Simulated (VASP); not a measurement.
# NiO: structure and properties in VASP, part 2 of 7

How well does PBE + D3(BJ) + U reproduce what experiment finds for NiO? The cell is relaxed first, and properties follow on it. The start is a cell from a database of measured crystal structures.

VASP 6.6.1, plane waves and PAW; the level of theory is named at each step.

Still holding for the runs below: The cell holds one magnetic atom, so no antiferromagnetic order fits into it. Experiment finds antiferromagnetic order in this phase (below 523 K, arxiv:1210.6675), so this ferromagnetic run describes another state. The valence top and the conduction bottom belong to opposite spins.

So far, gap on the k-mesh (eV): step 2 (full relaxation (PBE + D3(BJ) + U)) 1.89. The relaxed cell has a = 4.182 Å (conventional setting).

## Step 3: Single point with fields (PBE + D3(BJ) + U)

Level of this step: PBE with D3(BJ), DFT+U (Ni d 5 eV), spin-polarised from a ferromagnetic start (one magnetic atom a cell); plane waves and PAW (Ni, O) (VASP).

A single point on the relaxed cell gives a clean self-consistent state, with density, ELF and potential written out.

Contents of INCAR:

```
SYSTEM = NiO
PREC = Accurate
ENCUT = 520
EDIFF = 1E-06
NELM = 100
ISMEAR = 0
SIGMA = 0.05
LREAL = .FALSE.
ALGO = Normal
GGA = PE
IVDW = 12
NBANDS = 15
ISPIN = 2
MAGMOM = 1 0
LDAU = .TRUE.
LDAUTYPE = 2
LDAUL = 2 -1
LDAUU = 5 0
LDAUJ = 0 0
LDAUPRINT = 1
LASPH = .TRUE.
LMAXMIX = 4
LORBIT = 11
LWAVE = .FALSE.
LCHARG = .TRUE.
ISIF = 2
LELF = .TRUE.
LVHAR = .TRUE.
```

Contents of POSCAR:

```
NiO
1.0
    0.0000000000      2.0908002819      2.0908002819
    2.0908002819      0.0000000000      2.0908002819
    2.0908002819      2.0908002819      0.0000000000
Ni O
1 1
Direct
    0.0000000000      0.0000000000      0.0000000000
    0.5000000000      0.5000000000      0.5000000000
```

Contents of KPOINTS:

```
Automatic mesh
0
Gamma
8 8 8
0 0 0
```

PAW data sets: Ni and O (PBE family, release 64).

Started as:

```bash
> mpirun -np 2 vasp_std
```

What it wrote:

```text
[banner, memory and clock lines left out]
running    2 mpi-ranks, on    1 nodes
 distrk:  each k-point on    2 cores,    1 groups
 distr:  one band on    1 cores,    2 groups

 POSCAR found type information on POSCAR NiO
 POSCAR found :  2 types and       2 ions
 LDA part: xc-table for (Slater+PW92), standard interpolation
|                                                                             |
|           W    W    AA    RRRRR   N    N  II  N    N   GGGG   !!!           |
|           W    W   A  A   R    R  NN   N  II  NN   N  G    G  !!!           |
|           W    W  A    A  R    R  N N  N  II  N N  N  G       !!!           |
|           W WW W  AAAAAA  RRRRR   N  N N  II  N  N N  G  GGG   !            |
|           WW  WW  A    A  R   R   N   NN  II  N   NN  G    G                |
|           W    W  A    A  R    R  N    N  II  N    N   GGGG   !!!           |
|                                                                             |
|     The number of bands has been changed from the values supplied in        |
|     The orbitals not found in the WAVECAR file will be initialized with     |
|     random numbers, which is usually adequate. For correlated               |
|     calculations, however, you should redo the groundstate calculation.     |
|     I found NBANDS = 15. Now, NBANDS = 16.                                  |
|                                                                             |

 POSCAR, INCAR and KPOINTS ok, starting setup
 FFT: planning ... GRIDC
 FFT: planning ... GRID_SOFT
 FFT: planning ... GRID
 WAVECAR not read
 entering main loop
       N       E                     dE             d eps       ncg     rms          rms(c)
DAV:   1     0.793865853533E+02    0.79387E+02   -0.73652E+03  1928   0.125E+03
DAV:   2    -0.571217265029E+01   -0.85099E+02   -0.74970E+02  2104   0.248E+02
DAV:   3    -0.991596860671E+01   -0.42038E+01   -0.41232E+01  2200   0.598E+01
DAV:   4    -0.994927481549E+01   -0.33306E-01   -0.33299E-01  2240   0.517E+00
DAV:   5    -0.994985957090E+01   -0.58476E-03   -0.58475E-03  2272   0.681E-01    0.167E+01
DAV:   6    -0.999836270126E+01   -0.48503E-01   -0.14640E+01  2240   0.741E+01    0.183E+01
DAV:   7    -0.100830672752E+02   -0.84705E-01   -0.12520E+00  2128   0.286E+01    0.900E+00
DAV:   8    -0.102551416457E+02   -0.17207E+00   -0.19699E-01  2256   0.448E+00    0.550E+00
DAV:   9    -0.103332612670E+02   -0.78120E-01   -0.46509E-02  2368   0.700E+00    0.433E-01
DAV:  10    -0.103380107530E+02   -0.47495E-02   -0.22227E-02  2456   0.204E+00    0.331E-01
DAV:  11    -0.103380155601E+02   -0.48072E-05   -0.22434E-03  2480   0.102E+00    0.106E-01
DAV:  12    -0.103382195812E+02   -0.20402E-03   -0.16355E-04  2096   0.318E-01    0.461E-02
DAV:  13    -0.103382659701E+02   -0.46389E-04   -0.60382E-05  2752   0.163E-01    0.168E-02
DAV:  14    -0.103382699596E+02   -0.39895E-05   -0.16831E-05  2288   0.427E-02    0.530E-03
DAV:  15    -0.103382700102E+02   -0.50547E-07   -0.62176E-07  1304   0.136E-02
   1 F= -.10868226E+02 E0= -.10868226E+02  d E =-.473325E-20  mag=     2.0000
```

The job ended after 22 s (2 MPI ranks of Intel Xeon Platinum 8375C at 2.90GHz (Ice Lake), shared host; peak memory 0.26 GiB; 42 s of CPU time).

Parts of OUTCAR (step 3):

```text
  LATTYP: Found a face centered cubic cell.
 ALAT       =     4.1816005638

The static configuration has the point symmetry O_h .

 Found     29 irreducible k-points:

   k-points           NKPTS =     29   k-points in BZ     NKDIM =     29   number of bands    NBANDS=     16

   ENCUT  =  520.0 eV  38.22 Ry    6.18 a.u.   5.50  5.50  5.50*2*pi/ulx,y,z

   NELECT =      16.0000    total number of electrons

atom =   1  type =  1  l = 2

 onsite density matrix

spin component  1

  0.9800  0.0000  0.0000  0.0000 -0.0000
  0.0000  0.9800 -0.0000  0.0000  0.0000
  0.0000 -0.0000  1.0308 -0.0000  0.0000
  0.0000  0.0000 -0.0000  0.9800  0.0000
 -0.0000  0.0000  0.0000  0.0000  1.0308

spin component  2

  0.9780  0.0000  0.0000  0.0000 -0.0000
  0.0000  0.9780 -0.0000  0.0000  0.0000
  0.0000 -0.0000  0.1535 -0.0000 -0.0000
  0.0000  0.0000 -0.0000  0.9780  0.0000
 -0.0000  0.0000 -0.0000  0.0000  0.1535

 occupancies and eigenvectors

  o =  0.1535  v =  0.0000  0.0000  0.0000  0.0000  0.0000  0.0000  0.0000 -1.0000 -0.0000 -0.0012      0.0000  0.0000  0.0000  0.0000  0.0000  0.0000  0.0000  0.0000  0.0000  0.0000
  o =  0.1535  v =  0.0000  0.0000  0.0000  0.0000  0.0000  0.0000  0.0000 -0.0012 -0.0000  1.0000      0.0000  0.0000  0.0000  0.0000  0.0000  0.0000  0.0000  0.0000  0.0000  0.0000
  o =  0.9780  v =  0.0000  0.0000  0.0000  0.0000  0.0000  1.0000  0.0000  0.0000  0.0000  0.0000      0.0000  0.0000  0.0000  0.0000  0.0000  0.0000  0.0000  0.0000  0.0000  0.0000
  o =  0.9780  v =  0.0000  0.0000  0.0000  0.0000  0.0000  0.0000  0.2895 -0.0000 -0.9572 -0.0000      0.0000  0.0000  0.0000  0.0000  0.0000  0.0000  0.0000  0.0000  0.0000  0.0000
  o =  0.9780  v =  0.0000  0.0000  0.0000  0.0000  0.0000  0.0000  0.9572  0.0000  0.2895 -0.0000      0.0000  0.0000  0.0000  0.0000  0.0000  0.0000  0.0000  0.0000  0.0000  0.0000
  o =  0.9800  v =  0.0000 -0.4212 -0.0000  0.9070 -0.0000  0.0000  0.0000  0.0000  0.0000  0.0000      0.0000  0.0000  0.0000  0.0000  0.0000  0.0000  0.0000  0.0000  0.0000  0.0000
  o =  0.9800  v =  1.0000  0.0000  0.0000  0.0000  0.0000  0.0000  0.0000  0.0000  0.0000  0.0000      0.0000  0.0000  0.0000  0.0000  0.0000  0.0000  0.0000  0.0000  0.0000  0.0000
  o =  0.9800  v =  0.0000 -0.9070 -0.0000 -0.4212  0.0000  0.0000  0.0000  0.0000  0.0000  0.0000      0.0000  0.0000  0.0000  0.0000  0.0000  0.0000  0.0000  0.0000  0.0000  0.0000
  o =  1.0308  v =  0.0000 -0.0000  1.0000 -0.0000  0.0074  0.0000  0.0000  0.0000  0.0000  0.0000      0.0000  0.0000  0.0000  0.0000  0.0000  0.0000  0.0000  0.0000  0.0000  0.0000
  o =  1.0308  v =  0.0000  0.0000 -0.0074  0.0000  1.0000  0.0000  0.0000  0.0000  0.0000  0.0000      0.0000  0.0000  0.0000  0.0000  0.0000  0.0000  0.0000  0.0000  0.0000  0.0000

 E-fermi :   7.2652

 spin component 1
 k-point     1 :       0.0000    0.0000    0.0000
  band No.  band energies     occupation
    ...
      5       2.4124      1.00000
      6       2.4124      1.00000
      7       5.2875      1.00000
      8       5.2875      1.00000
      9       5.2875      1.00000
     10       9.4638      0.00000
     11      25.1123      0.00000
     12      25.1123      0.00000
     13      25.1123      0.00000
     14      25.7524      0.00000
    ...

 k-point     2 :       0.1250    0.0000    0.0000
  band No.  band energies     occupation
    ...
      5       2.4573      1.00000
      6       2.4574      1.00000
      7       4.5532      1.00000
      8       5.6013      1.00000
      9       5.6013      1.00000
     10      10.5154      0.00000
     11      22.1701      0.00000
     12      24.9142      0.00000
     13      24.9142      0.00000
     14      27.7657      0.00000
    ...

 k-point     3 :       0.2500    0.0000    0.0000
  band No.  band energies     occupation
    ...
      5       2.6394      1.00000
      6       2.6395      1.00000
      7       3.9927      1.00000
      8       6.2280      1.00000
      9       6.2280      1.00000
     10      12.2330      0.00000
     11      19.5767      0.00000
     12      23.6260      0.00000
     13      23.6260      0.00000
     14      27.8285      0.00000
    ...

 k-point     4 :       0.3750    0.0000    0.0000
  band No.  band energies     occupation
    ...
      5       2.8549      1.00000
      6       2.8549      1.00000
      7       4.0378      1.00000
      8       6.7544      1.00000
      9       6.7544      1.00000
     10      13.3006      0.00000
     11      18.1605      0.00000
     12      22.2775      0.00000
     13      22.2776      0.00000
     14      27.8172      0.00000
    ...

 Edisp (eV)   -0.52996

  Total      -0.00956    -0.00956    -0.00956     0.00000     0.00000     0.00000
  in kB      -0.83804    -0.83804    -0.83804     0.00000     0.00000     0.00000
  external pressure =       -0.84 kB  Pullay stress =        0.00 kB

  energy-cutoff  :      520.00
  volume of cell :       18.28
      direct lattice vectors                 reciprocal lattice vectors
     0.000000000  2.090800282  2.090800282    -0.239142880  0.239142880  0.239142880
     2.090800282  0.000000000  2.090800282     0.239142880 -0.239142880  0.239142880
     2.090800282  2.090800282  0.000000000     0.239142880  0.239142880 -0.239142880

 POSITION                                       TOTAL-FORCE (eV/Angst)
 -----------------------------------------------------------------------------------
      0.00000      0.00000      0.00000         0.000000     -0.000000     -0.000000
      2.09080      2.09080      2.09080        -0.000000      0.000000      0.000000
 -----------------------------------------------------------------------------------
    total drift:                                0.000000     -0.000000     -0.000000

  FREE ENERGIE OF THE ION-ELECTRON SYSTEM (eV)
  ---------------------------------------------------
  free  energy   TOTEN  =       -10.8682256495 eV

  energy  without entropy=      -10.8682256495  energy(sigma->0) =      -10.86822565

 total charge
# of ion       s       p       d       tot
------------------------------------------
    1        0.342   0.421   8.216   8.979
    2        1.548   3.476   0.000   5.025
--------------------------------------------------
tot          1.890   3.897   8.216  14.003

 magnetization (x)
# of ion       s       p       d       tot
------------------------------------------
    1        0.011   0.014   1.759   1.784
    2        0.020   0.181   0.000   0.201
--------------------------------------------------
tot          0.032   0.194   1.759   1.985

[... 4 parts as in an earlier step ...]

[... 9 further parts left out ...]
```

With spin, VASP writes an ELF for each channel.

Numbers from this step:

- SCF cycles: 15
- bands: 16
- Fermi energy: 7.265 eV
- pressure: -0.08380 GPa

Valence electrons inside each PAW sphere by angular momentum. Sphere charges, by row:

| atom | s (e) | p (e) | d (e) | tot (e) |
| --- | --- | --- | --- | --- |
| Ni1 | 0.342 | 0.421 | 8.216 | 8.979 |
| O2 | 1.548 | 3.476 | 0 | 5.025 |

Spin density in the ac plane of the conventional cell at fractional y = 0.000, with atoms of Ni and O within 0.2 Å of it.

Ten even steps from '0' (0.0 e/Å³) to '9' (3.0 e/Å³), each cell a mean:
```
84100001000036
41000000000003
10000000000000
00000000000000
00000012000000
00000146200000
10001489620001
10000368410000
00000034100000
00000001000000
00000000000000
20000000000001
62000000000014
96200011000148
```
Columns run along a (4.2 Å), rows up along c (4.2 Å), edges of the conventional cell, whose origin can differ from the input's. Atoms in or near the plane, at fractional coordinates: Ni at (0.00, 0.00), Ni at (0.50, 0.50), O at (0.50, 0.00), O at (0.00, 0.50).

Electrostatic potential energy in the ac plane of the conventional cell at fractional y = 0.000, with atoms of Ni and O within 0.2 Å of it. With pseudopotentials it is smooth inside the atoms' cores, unlike the true potential.

Values in eV, 14 rows by 14 columns, each cell a mean:
```
-85 -65 -24  -5  -2 -21 -50 -52 -41  -8  -2 -11 -41 -79
-49 -31 -11  -2   1  -4 -21 -27 -12   0   0  -5 -19 -41
-14  -9  -3   1   2   1  -2  -3   0   1   2   0  -5 -11
 -2  -1   1   2   1  -2  -5  -7  -4   0   1   2   0  -2
-11  -4   1   1  -3 -11 -24 -29 -18  -7   0   1   0  -8
-47 -29  -4  -1  -9 -31 -65 -74 -50 -18  -4   0 -12 -41
-48 -47 -11  -2 -14 -49 -85 -86 -74 -29  -7  -3 -27 -52
-52 -41  -8  -2 -11 -41 -79 -85 -65 -24  -5  -2 -21 -50
-27 -12   0   0  -5 -19 -41 -49 -31 -11  -2   1  -4 -21
 -3   0   1   2   0  -5 -11 -14  -9  -3   1   2   1  -2
 -7  -4   0   1   2   0  -2  -2  -1   1   2   1  -2  -5
-29 -18  -7   0   1   0  -8 -11  -4   1   1  -3 -11 -24
-74 -50 -18  -4   0 -12 -41 -47 -29  -4  -1  -9 -31 -65
-86 -74 -29  -7  -3 -27 -52 -48 -47 -11  -2 -14 -49 -85
```
Columns run along a (4.2 Å; values clipped at the 3rd and 97th percentile), rows up along c (4.2 Å), edges of the conventional cell, whose origin can differ from the input's. Atoms in or near the plane, at fractional coordinates: Ni at (0.00, 0.00), Ni at (0.50, 0.50), O at (0.50, 0.00), O at (0.00, 0.50).

Valence density in the ac plane of the conventional cell at fractional y = 0.000, with atoms of Ni and O within 0.2 Å of it. It is the smooth field of the valence electrons, not physical close to the nuclei.

Values in e/Å³, 14 rows by 14 columns, each cell a mean:
```
10  6  1  0  1  2  5  6  4  1  0  1  3  8
 3  2  1  0  0  1  2  3  2  1  0  0  1  3
 1  0  0  0  0  0  1  1  1  0  0  0  0  1
 1  0  0  0  0  0  0  0  0  0  0  0  0  0
 2  1  0  0  0  1  1  2  1  0  0  0  1  1
 5  3  1  0  0  2  6  7  4  1  0  1  2  4
 8  5  2  1  1  3 10 13  7  2  0  1  3  6
 6  4  1  0  1  3  8 10  6  1  0  1  2  5
 3  2  1  0  0  1  3  3  2  1  0  0  1  2
 1  1  0  0  0  0  1  1  0  0  0  0  0  1
 0  0  0  0  0  0  0  1  0  0  0  0  0  0
 2  1  0  0  0  1  1  2  1  0  0  0  1  1
 7  4  1  0  1  2  4  5  3  1  0  0  2  6
13  7  2  0  1  3  6  8  5  2  1  1  3 10
```
Columns run along a (4.2 Å), rows up along c (4.2 Å), edges of the conventional cell, whose origin can differ from the input's. Atoms in or near the plane, at fractional coordinates: Ni at (0.00, 0.00), Ni at (0.50, 0.50), O at (0.50, 0.00), O at (0.00, 0.50).

In this run the pressure is -0.08 GPa, small enough to go on.

(Part 2 of 7 ends here.)

[Lines on the potential files, build, host, timing and source positions are cut from VASP's logs without a mark.]

[Logs are printed without paths, hosts, clocks, repeated set-up lines and the standing remarks that a program may print on its own settings, such as how far it seeks lower states.]

[Hosts, paths, dates, database ids (printed as entryN), source tags and the programs' standing remarks are cut or masked in the printed files.]

[A measured line is paired with the nearest computed mode of its activity, which favours agreement.]

[In band tables of VASP the shares of atoms and orbitals are scaled to a sum of 1 inside the atoms' spheres.]
